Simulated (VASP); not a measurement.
# RbTeO3 (P1) in VASP: a series of runs

The runs below take RbTeO3 through single point, with PBEsol.

Program: VASP 6.6.1. These are calculated values, not measurements. Logs are shortened: lines on timing, memory, paths and dates and some standing lists are left out, and cuts for length are marked.

### 1 The cell of the first run

The typed cell holds 5 atoms: a = 4.172 Å, b = 4.172 Å, c = 4.172 Å, α = 90.00°, β = 90.00°, γ = 90.00°.

### 2 Single point, PBEsol

INCAR

```
ALGO = Normal
EDIFF = 1E-7
ENCUT = 520
GGA = PS
ISIF = 2
ISMEAR = -1
LASPH = T
LCHARG = F
LREAL = F
LWAVE = F
NBANDS = 24
NELM = 60
PREC = Accurate
SIGMA = 0.1
```

KPOINTS

```
k-points
0
Gamma
  5 5 5
```

POSCAR

```
RbTeO3
1.0
    4.1723400000      0.0000000000      0.0000000000
    0.0000000000      4.1723400000      0.0000000000
    0.0000000000      0.0000000000      4.1723400000
Rb Te O
1 1 3
Direct
   -0.0069291010     -0.0024574747      0.0082259079
    0.4809789114      0.4923200361      0.4929567008
    0.4981018958      0.5035886185      0.0282861310
    0.4977375327      0.0122569460      0.5146285273
    0.0158620270      0.5043150974      0.5143477720
```

Potentials or basis: VASP PAW PBE potentials, release 64 (Rb_sv, Te, O).

Started as:

```sh
$ cat potpaw_PBE.64/Rb_sv/POTCAR potpaw_PBE.64/Te/POTCAR potpaw_PBE.64/O/POTCAR > POTCAR
$ mpirun -np 1 vasp_std > vasp.out
```

OUTCAR:

```text
EDIFF = 1E-7
   ENCUT = 520
   GGA = PS
   ISIF = 2
   ISMEAR = -1
   LASPH = T
   LREAL = F
   NELM = 60
   PREC = Accurate

 ion  position               nearest neighbor table
   1  0.993  0.998  0.008-   5 2.91   4 2.92   3 2.92   4 2.95   3 2.95   5 2.95   5 2.95   3 2.95
                             4 2.96   4 2.98   3 2.98   5 2.99   2 3.53   2 3.56   2 3.59   2 3.61
   2  0.481  0.492  0.493-   3 1.94   5 1.94   4 2.01   4 2.17   5 2.23   3 2.24   1 3.53   1 3.56
                             1 3.59   1 3.61   1 3.62   1 3.63   1 3.67   1 3.69
   3  0.498  0.504  0.028-   2 1.94   2 2.24   1 2.92   1 2.95   1 2.95   1 2.98
   4  0.498  0.012  0.515-   2 2.01   2 2.17   1 2.92   1 2.95   1 2.96   1 2.98
   5  0.016  0.504  0.514-   2 1.94   2 2.23   1 2.91   1 2.95   1 2.95   1 2.99

  LATTYP: Found a simple cubic cell.
 ALAT       =     4.1723400000

  Lattice vectors:

 A1 = (   4.1723400000,   0.0000000000,   0.0000000000)
 A2 = (   0.0000000000,   4.1723400000,   0.0000000000)
 A3 = (   0.0000000000,   0.0000000000,   4.1723400000)

Analysis of symmetry for initial positions (statically):
=====================================================================
 Subroutine PRICEL returns:
 Original cell was already a primitive cell.

 Routine SETGRP: Setting up the symmetry group for a
 simple cubic supercell.

 Subroutine GETGRP returns: Found  1 space group operations
 (whereof  1 operations were pure point group operations)
 out of a pool of 48 trial point group operations.

The static configuration has the point symmetry C_1 .

Analysis of symmetry for dynamics (positions and initial velocities):
=====================================================================
 Subroutine PRICEL returns:
 Original cell was already a primitive cell.

 Routine SETGRP: Setting up the symmetry group for a
 simple cubic supercell.

 Subroutine GETGRP returns: Found  1 space group operations
 (whereof  1 operations were pure point group operations)
 out of a pool of 48 trial point group operations.

The dynamic configuration has the point symmetry C_1 .

 Subroutine INISYM returns: Found  1 space group operations
 (whereof  1 operations are pure point group operations),
 and found     1 'primitive' translations

----------------------------------------------------------------------------------------

                                     Primitive cell

  volume of cell :      72.6339

  direct lattice vectors                    reciprocal lattice vectors
     4.172340000  0.000000000  0.000000000     0.239673660  0.000000000  0.000000000
     0.000000000  4.172340000  0.000000000     0.000000000  0.239673660  0.000000000
     0.000000000  0.000000000  4.172340000     0.000000000  0.000000000  0.239673660

  length of vectors
     4.172340000  4.172340000  4.172340000     0.239673660  0.239673660  0.239673660

  position of ions in fractional coordinates (direct lattice)
     0.993070899  0.997542525  0.008225908
     0.480978911  0.492320036  0.492956701
     0.498101896  0.503588618  0.028286131
     0.497737533  0.012256946  0.514628527
     0.015862027  0.504315097  0.514347772

  ion indices of the primitive-cell ions
   primitive index   ion index
                 1           1
                 2           2
                 3           3
                 4           4
                 5           5

----------------------------------------------------------------------------------------

 KPOINTS: k-points

Automatic generation of k-mesh.
 Grid dimensions read from file:
 generate k-points for:    5    5    5

 Generating k-lattice:

  Cartesian coordinates                     Fractional coordinates (reciprocal lattice)
     0.047934732  0.000000000  0.000000000     0.200000000  0.000000000  0.000000000
     0.000000000  0.047934732  0.000000000     0.000000000  0.200000000  0.000000000
     0.000000000  0.000000000  0.047934732     0.000000000  0.000000000  0.200000000

  Length of vectors
     0.047934732  0.047934732  0.047934732

  Shift w.r.t. Gamma in fractional coordinates (k-lattice)
     0.000000000  0.000000000  0.000000000

 Subroutine IBZKPT returns following result:
 ===========================================

 Found     63 irreducible k-points:

 Following reciprocal coordinates:
            Coordinates               Weight
  0.000000  0.000000  0.000000      1.000000
  0.200000  0.000000  0.000000      2.000000
  0.000000  0.200000  0.000000      2.000000
  0.000000  0.000000  0.200000      2.000000
  0.400000  0.000000  0.000000      2.000000
  0.000000  0.400000  0.000000      2.000000
[... 16 lines left out ...]
  0.000000 -0.200000  0.400000      2.000000
  0.400000 -0.200000  0.000000      2.000000
 [... further k-points ...]
   k-points           NKPTS =     63   k-points in BZ     NKDIM =     63   number of bands    NBANDS=     24
   number of dos      NEDOS =    301   number of ions     NIONS =      5
   total plane-waves  NPLWV =  32768
   dimension x,y,z NGX =    32 NGY =   32 NGZ =   32
   dimension x,y,z NGXF=    64 NGYF=   64 NGZF=   64
   ions per type =               1   1   3
   NGX,Y,Z   is equivalent  to a cutoff of  12.75, 12.75, 12.75 a.u.
   NGXF,Y,Z  is equivalent  to a cutoff of  25.50, 25.50, 25.50 a.u.
 SYSTEM =  unknown system
   PREC   = accura    normal or accurate (medium, high low for compatibility)
   ISTART =      0    job   : 0-new  1-cont  2-samecut
   ICHARG =      2    charge: 1-file 2-atom 10-const
   ISPIN  =      1    spin polarized calculation?
   LNONCOLLINEAR =      F non collinear calculations
   LSORBIT =      F    spin-orbit coupling
   LASPH  =      T    aspherical Exc in radial PAW
   ENCUT  =  520.0 eV  38.22 Ry    6.18 a.u.   7.76  7.76  7.76*2*pi/ulx,y,z
   NELM   =     60;   NELMIN=  2; NELMDL= -5     # of ELM steps
   EDIFF  = 0.1E-06   stopping-criterion for ELM
   LREAL  =      F    real-space projection
   EDIFFG = 0.1E-05   stopping-criterion for IOM
   NSW    =      0    number of steps for IOM
   IBRION =     -1    ionic relax: 0-MD 1-quasi-New 2-CG
   NFREE  =      0    steps in history (QN), initial steepest desc. (CG)
   ISIF   =      2    stress and relaxation
   ISYM   =      2    0-nonsym 1-usesym 2-fastsym
   POTIM  = 0.5000    time-step for ionic-motion
   TEBEG  =    0.0;   TEEND  =   0.0 temperature during run
   PSTRESS=    0.0 pullay stress
   NELECT =      33.0000    total number of electrons
   NUPDOWN=      -1.0000    fix difference up-down
   EMIN   =  10.00;   EMAX   =-10.00  energy-range for DOS
   EFERMI =   0.00;   METHOD = LEGACY
   ISMEAR =    -1;   SIGMA  =   0.10  broadening in eV -4-tet -1-fermi 0-gaus
   EFERMI_NEDOS =   21; number of points for ismear=-14 and -15
   IALGO  =     38    algorithm
   IMIX   =      4    mixing-type and parameters
     AMIX     =   0.40;   BMIX     =  1.00
     AMIX_MAG =   1.60;   BMIX_MAG =  1.00
  volume/ion in A,a.u.               =      14.53        98.03
  Fermi-wavevector in a.u.,A,eV,Ry     =   1.258538  2.378293 21.550523  1.583919
  Thomas-Fermi vector in A             =   2.392143
   LORBIT       =      0    0 simple, 1 ext, 2 COOP (PROOUT), +10 PAW based schemes
   GGA     = PS    functional components
   LHFCALC =     F    Hartree Fock is set to
   AEXX    =    0.0000 exact exchange contribution
   IVDW    =     0    specifies the selected vdW correction
   LEPSILON=     F    determine dielectric tensor
   LRPA    =     F    only Hartree local field effects (RPA)
 non-spin polarized calculation
  energy-cutoff  :      520.00
  volume of cell :       72.63
 maximum number of plane-waves:      1961
   NGX = 15   NGY = 15   NGZ = 15

 number of electron      33.0000005 magnetization

 Free energy of the ion-electron system (eV)
  ---------------------------------------------------
  ext. energy  EPLUGINS =         0.00000000
  ---------------------------------------------------
  free energy    TOTEN  =       -26.43250495 eV

  energy without entropy =      -26.38621176  energy(sigma->0) =      -26.40935836

 E-fermi :   3.8608     XC(G=0): -10.6295

 val. band max:        3.8555130263   @ k =  -0.4000  -0.2000   0.2000
 cond. band min:       3.8628965942   @ k =   0.4000  -0.2000   0.2000
 fundamental gap:      0.0073835680
 Fermi energy:         3.8607930045

 k-point     1 :       0.0000    0.0000    0.0000
  band No.  band energies     occupation
      1     -20.4521      2.00000
      2     -15.6938      2.00000
      3     -13.0141      2.00000
      4     -12.9260      2.00000
      5      -4.9796      2.00000
      6      -4.9519      2.00000
[... 16 lines left out ...]
     23      12.1286      0.00000
     24      12.8175      0.00000

 k-point     2 :       0.2000    0.0000    0.0000
  band No.  band energies     occupation
      1     -20.4328      2.00000
      2     -15.5828      2.00000
      3     -13.2396      2.00000
      4     -12.9413      2.00000
      5      -4.9139      2.00000
      6      -4.8555      2.00000
[... 16 lines left out ...]
     23      12.1399      0.00000
     24      12.4031      0.00000

 k-point     3 :       0.0000    0.2000    0.0000
  band No.  band energies     occupation
      1     -20.4327      2.00000
      2     -15.5840      2.00000
      3     -13.1739      2.00000
      4     -13.0081      2.00000
      5      -4.9364      2.00000
      6      -4.8545      2.00000
[... 16 lines left out ...]
     23      12.1035      0.00000
     24      12.4058      0.00000

 k-point     4 :       0.0000    0.0000    0.2000
  band No.  band energies     occupation
      1     -20.4328      2.00000
      2     -15.5815      2.00000
      3     -13.2481      2.00000
      4     -12.9350      2.00000
      5      -4.9201      2.00000
      6      -4.8531      2.00000
[... 16 lines left out ...]
     23      12.0899      0.00000
     24      12.3923      0.00000

 k-point     5 :       0.4000    0.0000    0.0000
  band No.  band energies     occupation
      1     -20.4012      2.00000
      2     -15.3442      2.00000
      3     -13.6863      2.00000
      4     -12.9349      2.00000
      5      -5.2974      2.00000
      6      -4.6398      2.00000
[... 16 lines left out ...]
     23      13.1994      0.00000
     24      13.6074      0.00000

 k-point     6 :       0.0000    0.4000    0.0000
  band No.  band energies     occupation
      1     -20.4010      2.00000
      2     -15.3499      2.00000
      3     -13.6225      2.00000
      4     -12.9984      2.00000
      5      -5.3324      2.00000
      6      -4.6510      2.00000
[... 16 lines left out ...]
     23      13.2024      0.00000
     24      13.6028      0.00000
[... 379 lines left out ...]
 k-point    21 :      -0.2000    0.0000    0.4000
  band No.  band energies     occupation
      1     -20.3888      2.00000
      2     -15.1831      2.00000
      3     -13.7221      2.00000
      4     -13.1110      2.00000
      5      -6.2932      2.00000
      6      -4.7044      2.00000
[... 16 lines left out ...]
     23      13.3158      0.00000
     24      13.5113      0.00000

 k-point    22 :       0.4000    0.0000    0.2000
  band No.  band energies     occupation
      1     -20.3888      2.00000
      2     -15.1876      2.00000
      3     -13.7082      2.00000
      4     -13.1188      2.00000
      5      -6.2991      2.00000
      6      -4.7001      2.00000
[... 16 lines left out ...]
     23      13.3866      0.00000
     24      13.5146      0.00000

 k-point    23 :       0.0000   -0.2000    0.4000
  band No.  band energies     occupation
      1     -20.3888      2.00000
      2     -15.1813      2.00000
      3     -13.7155      2.00000
      4     -13.1195      2.00000
      5      -6.3153      2.00000
      6      -4.7085      2.00000
[... 16 lines left out ...]
     23      13.3625      0.00000
     24      13.5123      0.00000

 k-point    24 :       0.4000   -0.2000    0.0000
  band No.  band energies     occupation
      1     -20.3887      2.00000
      2     -15.1869      2.00000
      3     -13.7011      2.00000
      4     -13.1258      2.00000
      5      -6.3171      2.00000
      6      -4.7076      2.00000
[... 16 lines left out ...]
     23      13.3592      0.00000
     24      13.5226      0.00000

 [... further k-points ...]

------------------------ aborting loop because EDIFF is reached ----------------------------------------

  FORCE on cell =-STRESS in cart. coord.  units (eV):
  Direction    XX          YY          ZZ          XY          YZ          ZX
  --------------------------------------------------------------------------------------
  -------------------------------------------------------------------------------------
  Total       -0.0650288     -1.3207001      0.0229017      0.0024703      0.0221147      0.0032436
  in kB       -1.4344235    -29.1323640      0.5051715      0.0544903      0.4878127      0.0715476
  external PRESSURE =     -10.0205387 kB  Pullay stress =       0.0000000 kB

 VOLUME and BASIS-vectors are now :
 -----------------------------------------------------------------------------
  energy-cutoff  :      520.00
  volume of cell :       72.63
      direct lattice vectors                 reciprocal lattice vectors
     4.172340000  0.000000000  0.000000000     0.239673660  0.000000000  0.000000000
     0.000000000  4.172340000  0.000000000     0.000000000  0.239673660  0.000000000
     0.000000000  0.000000000  4.172340000     0.000000000  0.000000000  0.239673660

 POSITION                                       TOTAL-FORCE (eV/Angst)
 -----------------------------------------------------------------------------------
      4.14343      4.16209      0.03432        -0.044874      0.018114     -0.063921
      2.00681      2.05413      2.05678         0.096470     -0.061017      0.161527
      2.07825      2.10114      0.11802         0.051205      0.001403     -0.105800
      2.07673      0.05114      2.14721         0.050937      0.046701     -0.003312
      0.06618      2.10417      2.14603        -0.153739     -0.005200      0.011506
 -----------------------------------------------------------------------------------
    total drift:                               -0.000054      0.000031     -0.000075

  FREE ENERGIE OF THE ION-ELECTRON SYSTEM (eV)
  ---------------------------------------------------
  free  energy   TOTEN  =       -26.4325049547 eV

  energy  without entropy=      -26.3862117591  energy(sigma->0) =      -26.40935836
```

Wall time 2.1 min (1 thread of Intel Xeon 8259CL, shared host); peak memory 0.25 GiB.

Results:

```yaml
Free_energy: -26.4325 eV
Pressure: -1.0 GPa
Largest_force: 0.198 eV/Å
Band_gap_on_the_k_mesh: zero (an odd number of electrons rules out a gap without spin polarisation)
```

Forces in eV/Å, atoms in the order of the input:
```
Rb  -0.045  0.018 -0.064
Te   0.096 -0.061  0.162
O    0.051  0.001 -0.106
O    0.051  0.047 -0.003
O   -0.154 -0.005  0.012
```

Stress tensor (GPa, compression positive):
```
-0.14  0.01  0.01
 0.01 -2.91  0.05
 0.01  0.05  0.05
```

Caveat: the PAW data sets were made with another functional, which shifts forces and pressure a little; spin-orbit coupling is left out, which moves the levels of the heavy elements; an odd number of electrons without spin polarisation forces a metal; a magnetic or distorted state may lie lower.

### 3 Single point, PBEsol

INCAR

```
SYSTEM = RbTeO3
  ALGO = Normal
  EDIFF = 1E-7
  ENCUT = 520
  GGA = PS
  ISIF = 2
  ISMEAR = -1
  LASPH = .TRUE.
  LCHARG = .TRUE.
  LELF = .TRUE.
  LREAL = .FALSE.
  LVHAR = .TRUE.
  LWAVE = .FALSE.
  NBANDS = 24
  NELM = 100
  PREC = Accurate
  SIGMA = 0.1
```

KPOINTS

```
k-points
0
G
  5 5 5
  0 0 0
```

POSCAR

```
RbTeO3
1.0
    4.1723400000      0.0000000000      0.0000000000
    0.0000000000      4.1723400000      0.0000000000
    0.0000000000      0.0000000000      4.1723400000
Rb Te O
1 1 3
Direct
   -0.0074283582      0.0003851731      0.0068141268
    0.4797322712      0.4877312729      0.4948323072
    0.5006122418      0.5010377812      0.0299367218
    0.4986570695      0.0163496120      0.5137212846
    0.0141783182      0.5045192549      0.5131412170
```

Potentials or basis: VASP PAW PBE potentials, release 64 (Rb_sv, Te, O).

Started as:

```sh
$ cat potpaw_PBE.64/Rb_sv/POTCAR potpaw_PBE.64/Te/POTCAR potpaw_PBE.64/O/POTCAR > POTCAR
$ mpirun -np 1 vasp_std > vasp.out
```

Wall time 1.9 min (1 thread of Intel Xeon 8259CL, shared host); peak memory 0.25 GiB.

The run converged. Its results:

```yaml
Free_energy: -26.4336 eV
Pressure: -0.6 GPa
Largest_force: 0.178 eV/Å
Band_gap_on_the_k_mesh: zero (an odd number of electrons rules out a gap without spin polarisation)
```

Forces in eV/Å, atoms in the order of the input:
```
Rb  -0.036 -0.073 -0.031
Te   0.126  0.038  0.120
O    0.005  0.063 -0.156
O    0.024 -0.045  0.029
O   -0.118  0.019  0.037
```

Stress tensor (GPa, compression positive):
```
-0.19  0.03  0.02
 0.03 -1.47 -0.03
 0.02 -0.03 -0.03
```

Levels at points of the mesh, in eV from the Fermi level:
```csv
k point,band 13,band 14,band 15,band 16,band 17,band 18,band 19,band 20
"(0.00, 0.00, 0.00)",-1.74,-1.71,-1.52,-1.51,-1.51,6.46,6.95,6.96
```

Caveat: the PAW data sets were made with another functional, which shifts forces and pressure a little; spin-orbit coupling is left out, which moves the levels of the heavy elements; an odd number of electrons without spin polarisation forces a metal; a magnetic or distorted state may lie lower.

### 4 Single point, PBEsol

INCAR

```
SYSTEM = RbTeO3
ALGO = Normal ; EDIFF = 1E-6
ENCUT = 520 ; GGA = PS
ISIF = 2 ; ISMEAR = -1
LASPH = .True. ; LCHARG = .False.
LREAL = .False. ; LWAVE = .False.
NBANDS = 24 ; NELM = 100
PREC = Accurate ; SIGMA = 0.1
```

KPOINTS

```
k-points
0
Gamma
  5 5 5
  0 0 0
```

POSCAR

```
RbTeO3
1.0
    4.1723400000      0.0000000000      0.0000000000
    0.0000000000      4.1723400000      0.0000000000
    0.0000000000      0.0000000000      4.1723400000
Rb Te O
1 1 3
Direct
   -0.0073542050     -0.0002750029      0.0069649363
    0.4804576756      0.4885504595      0.4952171252
    0.5005869837      0.5010759130      0.0290384181
    0.4983256265      0.0155713399      0.5139716798
    0.0137353983      0.5051004595      0.5132533706
```

Started as:

```sh
$ cat potpaw_PBE.64/Rb_sv/POTCAR potpaw_PBE.64/Te/POTCAR potpaw_PBE.64/O/POTCAR > POTCAR
$ mpirun -np 1 vasp_std > vasp.out
```

Run time: 1.8 min. Hardware: 1 thread of Intel Xeon 8259CL, shared host; peak memory 0.24 GiB.

Results (log left out):

```
Free energy            : -26.4351 eV
Pressure               : -0.9 GPa
Largest force          : 0.132 eV/Å
Band gap on the k mesh : zero (an odd number of electrons rules out a gap without spin polarisation)
```

Forces on the atoms (eV/Å):
```
Rb  -0.033 -0.054 -0.029
Te   0.093  0.009  0.093
O    0.002  0.054 -0.112
O    0.025 -0.014  0.019
O   -0.088  0.004  0.030
```

Stress tensor (GPa, compression positive):
```
-0.50  0.04  0.03
 0.04 -1.80 -0.01
 0.03 -0.01 -0.36
```

Levels at points of the mesh, in eV from the Fermi level:
```csv
k point,band 13,band 14,band 15,band 16,band 17,band 18,band 19,band 20
"(0.00, 0.00, 0.00)",-1.73,-1.70,-1.51,-1.51,-1.50,6.47,6.96,6.96
```

Caveat: the PAW data sets were made with another functional, which shifts forces and pressure a little; spin-orbit coupling is left out, which moves the levels of the heavy elements; an odd number of electrons without spin polarisation forces a metal; a magnetic or distorted state may lie lower.

(Continued in part 2 of 2.)
